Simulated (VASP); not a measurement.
# Ru3N2 (R-3m) in VASP: notebook

The runs below take Ru3N2 through single point, with PBEsol.

Everything below comes from runs of VASP 6.6.1. Logs are shortened: lines on timing, memory, paths and dates and some standing lists are left out, and cuts for length are marked.

### Step 1. The cell of the first run

Symmetry: R-3m, No. 166, trigonal system. The conventional cell has a = 2.720 Å, b = 2.720 Å, c = 23.929 Å, α = 90.00°, β = 90.00°, γ = 120.00°. Within 2.8 Å of Ru (site symmetry 3m) lie 3 N at 2.09 Å and 9 Ru at 2.72 to 2.77 Å. Within 2.8 Å of Ru (site symmetry -3m) lie 6 N at 2.15 Å and 6 Ru at 2.72 Å. Within 2.8 Å of N (site symmetry 3m) lie 6 Ru at 2.09 to 2.15 Å and 6 N at 2.72 Å.

### Step 2. Single point, PBEsol

INCAR

```
SYSTEM = Ru3N2
PREC     = Accurate       ! precision mode
ENCUT    = 520            ! plane-wave cutoff, eV
EDIFF    = 1E-7           ! SCF threshold, eV
ISMEAR   = 0              ! smearing method
SIGMA    = 0.1            ! smearing width, eV
LREAL    = .False.        ! projectors in reciprocal space
LASPH    = .True.         ! aspherical terms in the spheres
NELM     = 100            ! most SCF steps
ALGO     = Normal         ! electronic algorithm
ISIF     = 2              ! what is computed and relaxed
LWAVE    = .False.        ! write WAVECAR
LCHARG   = .True.         ! write CHGCAR
GGA      = PS             ! functional
LELF     = .True.         ! ELF
LVHAR    = .True.       
NBANDS   = 34             ! bands
```

KPOINTS

```
regular mesh
0
Gamma
  12 12 12
  0 0 0
```

POSCAR

```
Ru3N2
1.0
    1.3601647831      0.7852915038      7.9763204076
   -1.3601647831      0.7852915038      7.9763204076
    0.0000000000     -1.5705830073      7.9763204076
Ru N
3 2
Direct
    0.7857475732      0.7857475732      0.7857475732
    0.2142524268      0.2142524268      0.2142524268
    0.0000000000      0.0000000000      0.0000000000
    0.6053704511      0.6053704511      0.6053704511
    0.3946295489      0.3946295489      0.3946295489
```

Potentials or basis: VASP PAW PBE potentials, release 64 (Ru_pv, N).

Run with:

```bash
$ cat potpaw_PBE.64/Ru_pv/POTCAR potpaw_PBE.64/N/POTCAR > POTCAR
$ mpirun -np 1 vasp_std > vasp.out
```

OUTCAR:

```text
SYSTEM = Ru3N2
   PREC = Accurate
   ENCUT = 520
   EDIFF = 1E-7
   ISMEAR = 0
   LREAL = .False.
   LASPH = .True.
   NELM = 100
   ISIF = 2
   GGA = PS

 ion  position               nearest neighbor table
   1  0.786  0.786  0.786-   5 2.09   5 2.09   5 2.09   2 2.77   2 2.77   2 2.77   3 3.25   3 3.25
                             3 3.25
   2  0.214  0.214  0.214-   4 2.09   4 2.09   4 2.09   1 2.77   1 2.77   1 2.77   3 3.25   3 3.25
                             3 3.25
   3  0.000  0.000  0.000-   4 2.15   4 2.15   5 2.15   5 2.15   4 2.15   5 2.15   2 3.25   1 3.25
                             2 3.25   1 3.25   2 3.25   1 3.25
   4  0.605  0.605  0.605-   2 2.09   2 2.09   2 2.09   3 2.15   3 2.15   3 2.15
   5  0.395  0.395  0.395-   1 2.09   1 2.09   1 2.09   3 2.15   3 2.15   3 2.15

  LATTYP: Found a trigonal (rhomboedric) cell.
 ALAT       =     8.1294783491
 COS(alpha) =     0.9440129364

  Lattice vectors:

 A1 = (   1.3601647831,   0.7852915038,   7.9763204076)
 A2 = (  -1.3601647831,   0.7852915038,   7.9763204076)
 A3 = (   0.0000000000,  -1.5705830073,   7.9763204076)

Analysis of symmetry for initial positions (statically):
=====================================================================
 Subroutine PRICEL returns:
 Original cell was already a primitive cell.

 Routine SETGRP: Setting up the symmetry group for a
 trigonal (rhombohedral) supercell.

 Subroutine GETGRP returns: Found 12 space group operations
 (whereof 12 operations were pure point group operations)
 out of a pool of 12 trial point group operations.

The static configuration has the point symmetry D_3d.

Analysis of symmetry for dynamics (positions and initial velocities):
=====================================================================
 Subroutine PRICEL returns:
 Original cell was already a primitive cell.

 Routine SETGRP: Setting up the symmetry group for a
 trigonal (rhombohedral) supercell.

 Subroutine GETGRP returns: Found 12 space group operations
 (whereof 12 operations were pure point group operations)
 out of a pool of 12 trial point group operations.

The dynamic configuration has the point symmetry D_3d.

 Subroutine INISYM returns: Found 12 space group operations
 (whereof 12 operations are pure point group operations),
 and found     1 'primitive' translations

----------------------------------------------------------------------------------------

                                     Primitive cell
[... 93 lines left out ...]
   LSORBIT =      F    spin-orbit coupling
   LASPH  =      T    aspherical Exc in radial PAW
   ENCUT  =  520.0 eV  38.22 Ry    6.18 a.u.  15.12 15.12 15.12*2*pi/ulx,y,z
   NELM   =    100;   NELMIN=  2; NELMDL= -5     # of ELM steps
   EDIFF  = 0.1E-06   stopping-criterion for ELM
   LREAL  =      F    real-space projection
   EDIFFG = 0.1E-05   stopping-criterion for IOM
   NSW    =      0    number of steps for IOM
   IBRION =     -1    ionic relax: 0-MD 1-quasi-New 2-CG
   NFREE  =      0    steps in history (QN), initial steepest desc. (CG)
   ISIF   =      2    stress and relaxation
   ISYM   =      2    0-nonsym 1-usesym 2-fastsym
   POTIM  = 0.5000    time-step for ionic-motion
   TEBEG  =    0.0;   TEEND  =   0.0 temperature during run
   PSTRESS=    0.0 pullay stress
   NELECT =      52.0000    total number of electrons
   NUPDOWN=      -1.0000    fix difference up-down
   EMIN   =  10.00;   EMAX   =-10.00  energy-range for DOS
   EFERMI =   0.00;   METHOD = LEGACY
   ISMEAR =     0;   SIGMA  =   0.10  broadening in eV -4-tet -1-fermi 0-gaus
   EFERMI_NEDOS =   21; number of points for ismear=-14 and -15
   IALGO  =     38    algorithm
   IMIX   =      4    mixing-type and parameters
     AMIX     =   0.40;   BMIX     =  1.00
     AMIX_MAG =   1.60;   BMIX_MAG =  1.00
  volume/ion in A,a.u.               =      10.22        68.99
  Fermi-wavevector in a.u.,A,eV,Ry     =   1.646457  3.111354 36.882976  2.710822
  Thomas-Fermi vector in A             =   2.736082
   LORBIT       =      0    0 simple, 1 ext, 2 COOP (PROOUT), +10 PAW based schemes
   GGA     = PS    functional components
   LHFCALC =     F    Hartree Fock is set to
   AEXX    =    0.0000 exact exchange contribution
   IVDW    =     0    specifies the selected vdW correction
   LEPSILON=     F    determine dielectric tensor
   LRPA    =     F    only Hartree local field effects (RPA)
 non-spin polarized calculation
 Gauss-broadening in eV      SIGMA  =   0.10
  energy-cutoff  :      520.00
  volume of cell :       51.12
 maximum number of plane-waves:      1390
   NGX = 31   NGY = 31   NGZ = 31

 number of electron      51.9999996 magnetization

 Free energy of the ion-electron system (eV)
  ---------------------------------------------------
  ext. energy  EPLUGINS =         0.00000000
  ---------------------------------------------------
  free energy    TOTEN  =       -45.20233810 eV

  energy without entropy =      -45.18120285  energy(sigma->0) =      -45.19177047

 E-fermi :  12.6742     XC(G=0): -14.3017

 val. band max:       12.6704951098   @ k =  -0.1667   0.0833  -0.0000
 cond. band min:      12.6746332518   @ k =   0.5000   0.5000   0.1667
 fundamental gap:      0.0041381420
 Fermi energy:        12.6741595081

 k-point     1 :       0.0000    0.0000    0.0000
  band No.  band energies     occupation
      1     -31.0304      2.00000
      2     -30.9155      2.00000
      3     -30.5109      2.00000
      4     -30.4664      2.00000
      5     -30.4664      2.00000
      6     -30.3417      2.00000
[... 877 lines left out ...]
     33      19.7144      0.00000
     34      20.4429      0.00000

 [... further k-points ...]
[... 5 lines left out ...]
  --------------------------------------------------------------------------------------
  -------------------------------------------------------------------------------------
  Total        0.0060850      0.0060850      0.0587813      0.0000000      0.0000000      0.0000000
  in kB        0.1907204      0.1907204      1.8423543      0.0000000      0.0000000      0.0000000
  external PRESSURE =       0.7412650 kB  Pullay stress =       0.0000000 kB

 VOLUME and BASIS-vectors are now :
 -----------------------------------------------------------------------------
  energy-cutoff  :      520.00
  volume of cell :       51.12
      direct lattice vectors                 reciprocal lattice vectors
     1.360164783  0.785291504  7.976320408     0.367602519  0.212235413  0.041790364
    -1.360164783  0.785291504  7.976320408    -0.367602519  0.212235413  0.041790364
     0.000000000 -1.570583007  7.976320408     0.000000000 -0.424470826  0.041790364

 POSITION                                       TOTAL-FORCE (eV/Angst)
 -----------------------------------------------------------------------------------
      0.00000      0.00000     18.80212         0.000000      0.000000      0.023004
      0.00000      0.00000      5.12684         0.000000     -0.000000     -0.023004
      0.00000      0.00000      0.00000         0.000000      0.000000     -0.000000
      0.00000      0.00000     14.48589         0.000000      0.000000      0.001644
      0.00000      0.00000      9.44308         0.000000     -0.000000     -0.001644
 -----------------------------------------------------------------------------------
    total drift:                               -0.000000     -0.000000      0.000000

  FREE ENERGIE OF THE ION-ELECTRON SYSTEM (eV)
  ---------------------------------------------------
  free  energy   TOTEN  =       -45.2023380997 eV

  energy  without entropy=      -45.1812028475  energy(sigma->0) =      -45.19177047
```

OSZICAR:

```text
N       E                     dE             d eps       ncg     rms          rms(c)
DAV:   1     0.589430163388E+03    0.58943E+03   -0.30501E+04 12852   0.167E+03
DAV:   2    -0.234384557885E+02   -0.61287E+03   -0.59349E+03 14322   0.511E+02
DAV:   3    -0.501502919747E+02   -0.26712E+02   -0.25966E+02 13952   0.109E+02
DAV:   4    -0.506294811628E+02   -0.47919E+00   -0.47708E+00 14284   0.137E+01
DAV:   5    -0.506396491101E+02   -0.10168E-01   -0.10165E-01 14730   0.183E+00    0.392E+01
DAV:   6    -0.475265288788E+02    0.31131E+01   -0.34242E+01 14480   0.447E+01    0.192E+01
DAV:   7    -0.490854422911E+02   -0.15589E+01   -0.22868E+01 14246   0.409E+01    0.230E+01
DAV:   8    -0.458873744029E+02    0.31981E+01   -0.33559E+01 14718   0.252E+01    0.109E+01
DAV:   9    -0.452060835439E+02    0.68129E+00   -0.21904E+00 14412   0.106E+01    0.223E+00
DAV:  10    -0.452045061400E+02    0.15774E-02   -0.13076E-01 13456   0.236E+00    0.871E-01
DAV:  11    -0.452028211277E+02    0.16850E-02   -0.11914E-02 15256   0.648E-01    0.357E-01
DAV:  12    -0.452023499585E+02    0.47117E-03   -0.16917E-03 14420   0.285E-01    0.150E-01
DAV:  13    -0.452023400001E+02    0.99583E-05   -0.22085E-04 14632   0.104E-01    0.449E-02
DAV:  14    -0.452023387505E+02    0.12496E-05   -0.18260E-05 14308   0.308E-02    0.907E-03
DAV:  15    -0.452023383376E+02    0.41291E-06   -0.16722E-06 15158   0.895E-03    0.290E-03
DAV:  16    -0.452023381065E+02    0.23110E-06   -0.14058E-07  8270   0.256E-03    0.205E-03
DAV:  17    -0.452023380997E+02    0.68430E-08   -0.54258E-08  7266   0.176E-03
   1 F= -.45202338E+02 E0= -.45191770E+02  d E =-.211353E-01
```

It took 12 min on 1 thread of Intel Xeon 6975P-C (Granite Rapids), shared host; peak memory 0.66 GiB.

Results:

```yaml
Free_energy: -45.2023 eV
Pressure: 0.1 GPa
Largest_force: 0.023 eV/Å
Band_gap_on_the_k_mesh: zero (bands 26 and 27 overlap by 2.48 eV)
```

Forces in eV/Å, atoms in the order of the input:
```
Ru   0.000  0.000  0.023
Ru   0.000  0.000 -0.023
Ru   0.000  0.000  0.000
N    0.000  0.000  0.002
N    0.000  0.000 -0.002
```

Caveat: the PAW data sets were made with another functional, which shifts forces and pressure a little.

### Step 3. Single point, PBEsol

INCAR is that of step 2.

KPOINTS is that of step 2.

POSCAR is that of step 2.

Potentials or basis: VASP PAW PBE potentials, release 64 (Ru_pv, N).

Run with:

```bash
$ cat potpaw_PBE.64/Ru_pv/POTCAR potpaw_PBE.64/N/POTCAR > POTCAR
$ mpirun -np 1 vasp_std > vasp.out
```

Wall time 25 min (1 thread of AMD EPYC 9R45 (Zen 5), shared host); peak memory 0.63 GiB.

The run converged. Its results:

| Property | Result |
| --- | --- |
| Free energy | -45.2023 eV |
| Pressure | 0.1 GPa |
| Largest force | 0.023 eV/Å |
| Band gap on the k mesh | zero (bands 26 and 27 overlap by 2.48 eV) |

Forces in eV/Å, atoms in the order of the input:
```
Ru   0.000  0.000  0.023
Ru   0.000  0.000 -0.023
Ru   0.000  0.000  0.000
N    0.000  0.000  0.002
N    0.000  0.000 -0.002
```

Stress tensor (GPa, compression positive):
```
0.02 0.00 0.00
0.00 0.02 0.00
0.00 0.00 0.18
```

Levels at points of the mesh, in eV from the Fermi level:
```
           k point  band 22  band 23  band 24  band 25  band 26  band 27  band 28  band 29  band 30  band 31
(0.00, 0.00, 0.00)    -2.64    -1.64    -1.64    -1.47    -1.47    -1.46    -0.99    -0.99     1.62     1.62
(0.50, 0.00, 0.00)    -2.29    -1.73    -0.01     0.81     1.01     1.07     1.76     1.93     2.09     2.96
(0.50, 0.50, 0.00)    -1.90    -0.59     0.21     0.72     0.83     1.12     1.14     1.43     1.70     2.76
(0.50, 0.50, 0.50)    -1.94    -1.93    -1.46    -1.46    -1.19    -1.19    -0.76    -0.76     0.60     0.60
```

Caveat: the PAW data sets were made with another functional, which shifts forces and pressure a little.
